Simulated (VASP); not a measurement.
# SbAs in VASP: notebook, part 2 of 2

VASP 6.6.1. Earlier steps stand in the parts before.

### Step 3. Single point, PBEsol

The input, INCAR:

```
PREC = Accurate ; ENCUT = 520
EDIFF = 1E-6 ; ISMEAR = 0
SIGMA = 0.15 ; LREAL = F
LASPH = T ; NELM = 100
ALGO = Normal ; ISIF = 2
LWAVE = F ; LCHARG = T
GGA = PS ; LELF = T
LVHAR = T ; NBANDS = 12
```

The input, KPOINTS:

```
regular mesh
0
Gamma
  14 14 14
```

The input, POSCAR:

```
SbAs
1.0
    2.0376765483      1.1764531037      3.3272225788
   -2.0376765483      1.1764531037      3.3272225788
    0.0000000000     -2.3529062074      3.3272225787
Sb As
1 1
Direct
    0.5000000000      0.5000000000      0.5000000000
    0.0000000000      0.0000000000      0.0000000000
```

Potentials or basis: VASP PAW PBE potentials, release 64 (Sb, As).

The run is started by

```
cat potpaw_PBE.64/Sb/POTCAR potpaw_PBE.64/As/POTCAR > POTCAR
mpirun -np 1 vasp_std > vasp.out
```

OUTCAR:

```text
PREC = Accurate
   ENCUT = 520
   EDIFF = 1E-6
   ISMEAR = 0
   LREAL = F
   LASPH = T
   NELM = 100
   ISIF = 2
   GGA = PS

 ion  position               nearest neighbor table
   1  0.500  0.500  0.500-   2 2.88   2 2.88   2 2.88   2 2.88   2 2.88   2 2.88
   2  0.000  0.000  0.000-   1 2.88   1 2.88   1 2.88   1 2.88   1 2.88   1 2.88

  LATTYP: Found a trigonal (rhomboedric) cell.
 ALAT       =     4.0751168952
 COS(alpha) =     0.4999420365

  Lattice vectors:

 A1 = (   2.0376765483,   1.1764531037,   3.3272225788)
 A2 = (  -2.0376765483,   1.1764531037,   3.3272225788)
 A3 = (   0.0000000000,  -2.3529062074,   3.3272225787)

Analysis of symmetry for initial positions (statically):
=====================================================================
 Subroutine PRICEL returns:
 Original cell was already a primitive cell.

 Routine SETGRP: Setting up the symmetry group for a
 trigonal (rhombohedral) supercell.

 Subroutine GETGRP returns: Found 12 space group operations
 (whereof 12 operations were pure point group operations)
 out of a pool of 12 trial point group operations.

The static configuration has the point symmetry D_3d.

Analysis of symmetry for dynamics (positions and initial velocities):
=====================================================================
 Subroutine PRICEL returns:
 Original cell was already a primitive cell.

 Routine SETGRP: Setting up the symmetry group for a
 trigonal (rhombohedral) supercell.

 Subroutine GETGRP returns: Found 12 space group operations
 (whereof 12 operations were pure point group operations)
 out of a pool of 12 trial point group operations.

The dynamic configuration has the point symmetry D_3d.

 Subroutine INISYM returns: Found 12 space group operations
 (whereof 12 operations are pure point group operations),
 and found     1 'primitive' translations

----------------------------------------------------------------------------------------

                                     Primitive cell

  volume of cell :      47.8567

  direct lattice vectors                    reciprocal lattice vectors
     2.037676548  1.176453104  3.327222579     0.245377511  0.141668772  0.100183659
    -2.037676548  1.176453104  3.327222579    -0.245377511  0.141668772  0.100183659
     0.000000000 -2.352906207  3.327222579     0.000000000 -0.283337544  0.100183659

  length of vectors
     4.075116895  4.075116895  4.075116895     0.300527752  0.300527752  0.300527752

  position of ions in fractional coordinates (direct lattice)
     0.500000000  0.500000000  0.500000000
     0.000000000  0.000000000  0.000000000

  ion indices of the primitive-cell ions
   primitive index   ion index
                 1           1
                 2           2

----------------------------------------------------------------------------------------

 KPOINTS: regular mesh

Automatic generation of k-mesh.
 Grid dimensions read from file:
 generate k-points for:   14   14   14

 Generating k-lattice:

  Cartesian coordinates                     Fractional coordinates (reciprocal lattice)
     0.017526965  0.010119198  0.007155976     0.071428571  0.000000000  0.000000000
    -0.017526965  0.010119198  0.007155976     0.000000000  0.071428571  0.000000000
     0.000000000 -0.020238396  0.007155976     0.000000000  0.000000000  0.071428571

  Length of vectors
     0.021466268  0.021466268  0.021466268

  Shift w.r.t. Gamma in fractional coordinates (k-lattice)
     0.000000000  0.000000000  0.000000000

 Subroutine IBZKPT returns following result:
 ===========================================

 Found    288 irreducible k-points:

 Following reciprocal coordinates:
            Coordinates               Weight
  0.000000  0.000000  0.000000      1.000000
  0.071429  0.000000  0.000000      6.000000
  0.142857 -0.000000  0.000000      6.000000
  0.214286 -0.000000  0.000000      6.000000
  0.285714 -0.000000  0.000000      6.000000
  0.357143 -0.000000  0.000000      6.000000
[... 16 lines left out ...]
  0.214286  0.142857  0.000000     12.000000
  0.285714  0.142857  0.000000     12.000000
 [... further k-points ...]
   k-points           NKPTS =    288   k-points in BZ     NKDIM =    288   number of bands    NBANDS=     12
   number of dos      NEDOS =    301   number of ions     NIONS =      2
   total plane-waves  NPLWV =  27000
   dimension x,y,z NGX =    30 NGY =   30 NGZ =   30
   dimension x,y,z NGXF=    60 NGYF=   60 NGZF=   60
   ions per type =               1   1
   NGX,Y,Z   is equivalent  to a cutoff of  12.24, 12.24, 12.24 a.u.
   NGXF,Y,Z  is equivalent  to a cutoff of  24.48, 24.48, 24.48 a.u.
 SYSTEM =  unknown system
   PREC   = accura    normal or accurate (medium, high low for compatibility)
   ISTART =      0    job   : 0-new  1-cont  2-samecut
   ICHARG =      2    charge: 1-file 2-atom 10-const
   ISPIN  =      1    spin polarized calculation?
   LNONCOLLINEAR =      F non collinear calculations
   LSORBIT =      F    spin-orbit coupling
   LASPH  =      T    aspherical Exc in radial PAW
   ENCUT  =  520.0 eV  38.22 Ry    6.18 a.u.   7.58  7.58  7.58*2*pi/ulx,y,z
   NELM   =    100;   NELMIN=  2; NELMDL= -5     # of ELM steps
   EDIFF  = 0.1E-05   stopping-criterion for ELM
   LREAL  =      F    real-space projection
[... 7 lines left out ...]
   TEBEG  =    0.0;   TEEND  =   0.0 temperature during run
   PSTRESS=    0.0 pullay stress
   NELECT =      10.0000    total number of electrons
   NUPDOWN=      -1.0000    fix difference up-down
   EMIN   =  10.00;   EMAX   =-10.00  energy-range for DOS
   EFERMI =   0.00;   METHOD = LEGACY
   ISMEAR =     0;   SIGMA  =   0.15  broadening in eV -4-tet -1-fermi 0-gaus
   EFERMI_NEDOS =   21; number of points for ismear=-14 and -15
   IALGO  =     38    algorithm
   IMIX   =      4    mixing-type and parameters
     AMIX     =   0.40;   BMIX     =  1.00
     AMIX_MAG =   1.60;   BMIX_MAG =  1.00
  volume/ion in A,a.u.               =      23.93       161.48
  Fermi-wavevector in a.u.,A,eV,Ry     =   0.971465  1.835803 12.840421  0.943744
  Thomas-Fermi vector in A             =   2.101684
   LORBIT       =      0    0 simple, 1 ext, 2 COOP (PROOUT), +10 PAW based schemes
   GGA     = PS    functional components
   LHFCALC =     F    Hartree Fock is set to
   AEXX    =    0.0000 exact exchange contribution
   IVDW    =     0    specifies the selected vdW correction
   LEPSILON=     F    determine dielectric tensor
   LRPA    =     F    only Hartree local field effects (RPA)
 non-spin polarized calculation
 Gauss-broadening in eV      SIGMA  =   0.15
  energy-cutoff  :      520.00
  volume of cell :       47.86
 maximum number of plane-waves:      1308
   NGX = 15   NGY = 15   NGZ = 15

 number of electron      10.0000000 magnetization

 number of electron       9.9999998 magnetization

 Free energy of the ion-electron system (eV)
  ---------------------------------------------------
  ext. energy  EPLUGINS =         0.00000000
  ---------------------------------------------------
  free energy    TOTEN  =        -9.62029613 eV

  energy without entropy =       -9.61087984  energy(sigma->0) =       -9.61558798

 E-fermi :   6.9727     XC(G=0): -10.2437

 val. band max:        6.9719546611   @ k =  -0.4286   0.0714  -0.0000
 cond. band min:       6.9826236196   @ k =  -0.2857   0.5000   0.2857
 fundamental gap:      0.0106689585
 Fermi energy:         6.9726990210

 k-point     1 :       0.0000    0.0000    0.0000
  band No.  band energies     occupation
      1      -6.9064      2.00000
      2       2.2501      2.00000
      3       5.1432      2.00000
      4       5.1432      2.00000
      5       5.1443      2.00000
      6      10.7882      0.00000
      7      10.7886      0.00000
      8      10.7886      0.00000
      9      12.2313      0.00000
     10      12.2313      0.00000
     11      12.2326      0.00000
     12      14.6758      0.00000
[... 331 lines left out ...]
 k-point    24 :       0.2857    0.1429    0.0000
  band No.  band energies     occupation
      1      -6.0059      2.00000
      2      -0.2823      2.00000
      3       4.2921      2.00000
      4       4.4950      2.00000
      5       5.8712      2.00000
      6       8.3746      0.00000
      7      10.2886      0.00000
      8      10.4716      0.00000
      9      11.1825      0.00000
     10      14.7200      0.00000
     11      14.9509      0.00000
     12      16.6761      0.00000

 [... further k-points ...]

------------------------ aborting loop because EDIFF is reached ----------------------------------------

  FORCE on cell =-STRESS in cart. coord.  units (eV):
  Direction    XX          YY          ZZ          XY          YZ          ZX
  --------------------------------------------------------------------------------------
  -------------------------------------------------------------------------------------
  Total        0.0430185      0.0430185      0.0438860     -0.0000000      0.0000000      0.0000000
  in kB        1.4401996      1.4401996      1.4692441     -0.0000000      0.0000000      0.0000000
  external PRESSURE =       1.4498811 kB  Pullay stress =       0.0000000 kB

 VOLUME and BASIS-vectors are now :
 -----------------------------------------------------------------------------
  energy-cutoff  :      520.00
  volume of cell :       47.86
      direct lattice vectors                 reciprocal lattice vectors
     2.037676548  1.176453104  3.327222579     0.245377511  0.141668772  0.100183659
    -2.037676548  1.176453104  3.327222579    -0.245377511  0.141668772  0.100183659
     0.000000000 -2.352906207  3.327222579     0.000000000 -0.283337544  0.100183659

 POSITION                                       TOTAL-FORCE (eV/Angst)
 -----------------------------------------------------------------------------------
      0.00000      0.00000      4.99083         0.000000     -0.000000      0.000000
      0.00000      0.00000      0.00000         0.000000      0.000000     -0.000000
 -----------------------------------------------------------------------------------
    total drift:                                0.000000      0.000000     -0.000000

  FREE ENERGIE OF THE ION-ELECTRON SYSTEM (eV)
  ---------------------------------------------------
  free  energy   TOTEN  =        -9.6202961273 eV

  energy  without entropy=       -9.6108798391  energy(sigma->0) =       -9.61558798
```

OSZICAR:

```text
N       E                     dE             d eps       ncg     rms          rms(c)
DAV:   1     0.238822496547E+02    0.23882E+02   -0.39671E+03  6912   0.689E+02
DAV:   2    -0.822222596973E+01   -0.32104E+02   -0.31059E+02  9504   0.106E+02
DAV:   3    -0.968260185704E+01   -0.14604E+01   -0.14410E+01  8432   0.215E+01
DAV:   4    -0.969307827998E+01   -0.10476E-01   -0.10474E-01  8000   0.221E+00
DAV:   5    -0.969315908707E+01   -0.80807E-04   -0.80807E-04  8468   0.216E-01    0.303E+00
DAV:   6    -0.962257440257E+01    0.70585E-01   -0.27172E-01  7548   0.166E+00    0.180E+00
DAV:   7    -0.962112423199E+01    0.14502E-02   -0.23036E-02  8424   0.729E-01    0.724E-01
DAV:   8    -0.962033471776E+01    0.78951E-03   -0.21456E-03  7532   0.210E-01    0.868E-02
DAV:   9    -0.962029807566E+01    0.36642E-04   -0.49836E-04  7856   0.968E-02    0.498E-02
DAV:  10    -0.962029604470E+01    0.20310E-05   -0.31295E-05  8448   0.331E-02    0.106E-02
DAV:  11    -0.962029612728E+01   -0.82577E-07   -0.42107E-06  7964   0.104E-02
   1 F= -.96202961E+01 E0= -.96155880E+01  d E =-.941629E-02
```

Run time: 56 s. Hardware: 1 thread of Intel Xeon 6975P-C (Granite Rapids), shared host; peak memory 0.3 GiB.

Results:

```
Free energy            : -9.6203 eV
Pressure               : 0.1 GPa
Band gap on the k mesh : zero (bands 5 and 6 overlap by 0.52 eV)
```

Levels at points of the mesh, in eV from the Fermi level:
| k point | band 1 | band 2 | band 3 | band 4 | band 5 | band 6 | band 7 | band 8 | band 9 | band 10 |
| --- | --- | --- | --- | --- | --- | --- | --- | --- | --- | --- |
| (0.00, 0.00, 0.00) | -13.88 | -4.72 | -1.83 | -1.83 | -1.83 | 3.82 | 3.82 | 3.82 | 5.26 | 5.26 |
| (0.50, 0.00, 0.00) | -11.36 | -10.24 | -1.03 | -1.03 | -0.27 | -0.27 | -0.18 | 0.75 | 9.04 | 10.08 |
| (0.50, 0.50, 0.00) | -11.17 | -7.80 | -6.43 | -4.02 | -4.02 | 2.13 | 5.92 | 5.92 | 7.79 | 10.10 |
| (0.50, 0.50, 0.50) | -11.36 | -10.24 | -1.03 | -1.03 | -0.27 | -0.27 | -0.19 | 0.74 | 9.04 | 10.08 |

Caveat: the PAW data sets were made with another functional, which shifts forces and pressure a little; spin-orbit coupling is left out, which moves the levels of the heavy elements.

The gap in the log of VASP goes by the Fermi energy; the results here count the filled bands.